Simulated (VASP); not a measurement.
A calculation with VASP 6.6.1 of K2CuBr2F2 (native input, structure from a POSCAR):

File INCAR:

```
PREC = Accurate
ENCUT = 520
EDIFF = 1E-6
ISMEAR = 0
SIGMA = 0.02
LREAL = False
LASPH = True
NELM = 100
ALGO = Normal
ISIF = 2
LWAVE = False
LCHARG = False
GGA = PS
```

KPOINTS

```
regular mesh
0
Gamma
  5 5 4
```

Contents of POSCAR:

```
K2CuBr2F2
1.0
    5.0293070000      0.0000000000      0.0000000000
    0.0000000000      5.0293070000      0.0000000000
    0.0000000000      0.0000000000      6.6348630000
Br Cu K F
2 1 2 2
Cartesian
    2.5146535000      0.0000000000      0.0000000000
    0.0000000000      2.5146535000      0.0000000000
    0.0000000000      0.0000000000      0.0000000000
    2.5146535000      0.0000000000      3.3174315000
    0.0000000000      2.5146535000      3.3174315000
    2.5146535000      2.5146535000      3.3174315000
    0.0000000000      0.0000000000      3.3174315000
```

Potentials or basis: VASP PAW PBE potentials, release 64 (Br, Cu, K_sv, F).

The run is started by

```console
$ cat potpaw_PBE.64/Br/POTCAR potpaw_PBE.64/Cu/POTCAR potpaw_PBE.64/K_sv/POTCAR potpaw_PBE.64/F/POTCAR > POTCAR
$ mpirun -np 1 vasp_std > vasp.out
```

The cell comes from a database or a generator and needn't be the stable form of this composition.

Problem. Write the same calculation in another form: ASE script, structure typed inline.

Solution. As run:

run.py

```python
from ase import Atoms
from ase.calculators.vasp import Vasp
from ase.dft.bandgap import bandgap

atoms = Atoms(
    ['Br', 'Br', 'Cu', 'K', 'K', 'F', 'F'],
    cell=[[5.029307, 0.0, 0.0], [0.0, 5.029307, 0.0], [0.0, 0.0, 6.634863]],
    scaled_positions=[[0.5, 0.0, 0.0], [0.0, 0.5, 0.0], [0.0, 0.0, 0.0], [0.5, 0.0, 0.5], [0.0, 0.5, 0.5], [0.5, 0.5, 0.5], [0.0, 0.0, 0.5]],
    pbc=True,
)
calc = Vasp(
    directory='calc',
    xc='pbesol',
    pp='PBE',
    setups='recommended',
    prec='Accurate',
    encut=520,
    ediff=1e-07,
    ismear=0,
    sigma=0.02,
    lreal=False,
    lasph=True,
    nelm=60,
    algo='Normal',
    isif=2,
    lwave=False,
    lcharg=False,
    kpts=[5, 5, 4],
    gamma=True,
    nbands=38,
)
atoms.calc = calc

print('energy (eV):', atoms.get_potential_energy())
print('free energy (eV):', atoms.get_potential_energy(force_consistent=True))
print('forces (eV/A):')
print(atoms.get_forces())
print('stress (eV/A^3, Voigt):', atoms.get_stress())
print('Fermi level (eV):', calc.get_fermi_level())
gap, top, bottom = bandgap(calc)
print('band gap (eV):', gap, 'from (spin, k, band)', top, 'to', bottom)
```

Potentials or basis: VASP PAW PBE potentials, release 64 (Br, Cu, K_sv, F).

Launch:

```console
$ python run.py
```

Both were run:

|  | native input, structure from a POSCAR | ASE script, structure typed inline |
| --- | --- | --- |
| Pressure | -1.1 GPa | -1.1 GPa |
| Band gap on the k mesh | none (metal or under the smearing width) | none (metal or under the smearing width) |

Keys that steer only the numerical path or the files written may differ.

Caveat: the PAW data sets were made with another functional, which shifts forces and pressure a little; an odd number of electrons without spin polarisation forces a metal; a magnetic or distorted state may lie lower; the run has no spin polarisation; semilocal functionals often make such compounds metallic where correlation or magnetic order opens a gap, which also shifts bond lengths.

Timing: of two timed runs behind this (PBEsol single point; inputs of 7 atoms), the shorter needed 3.1 min of wall time and the longer 3.4 min, on one MPI rank of Intel Xeon Platinum 8375C (Ice Lake). The hosts were shared with other jobs.
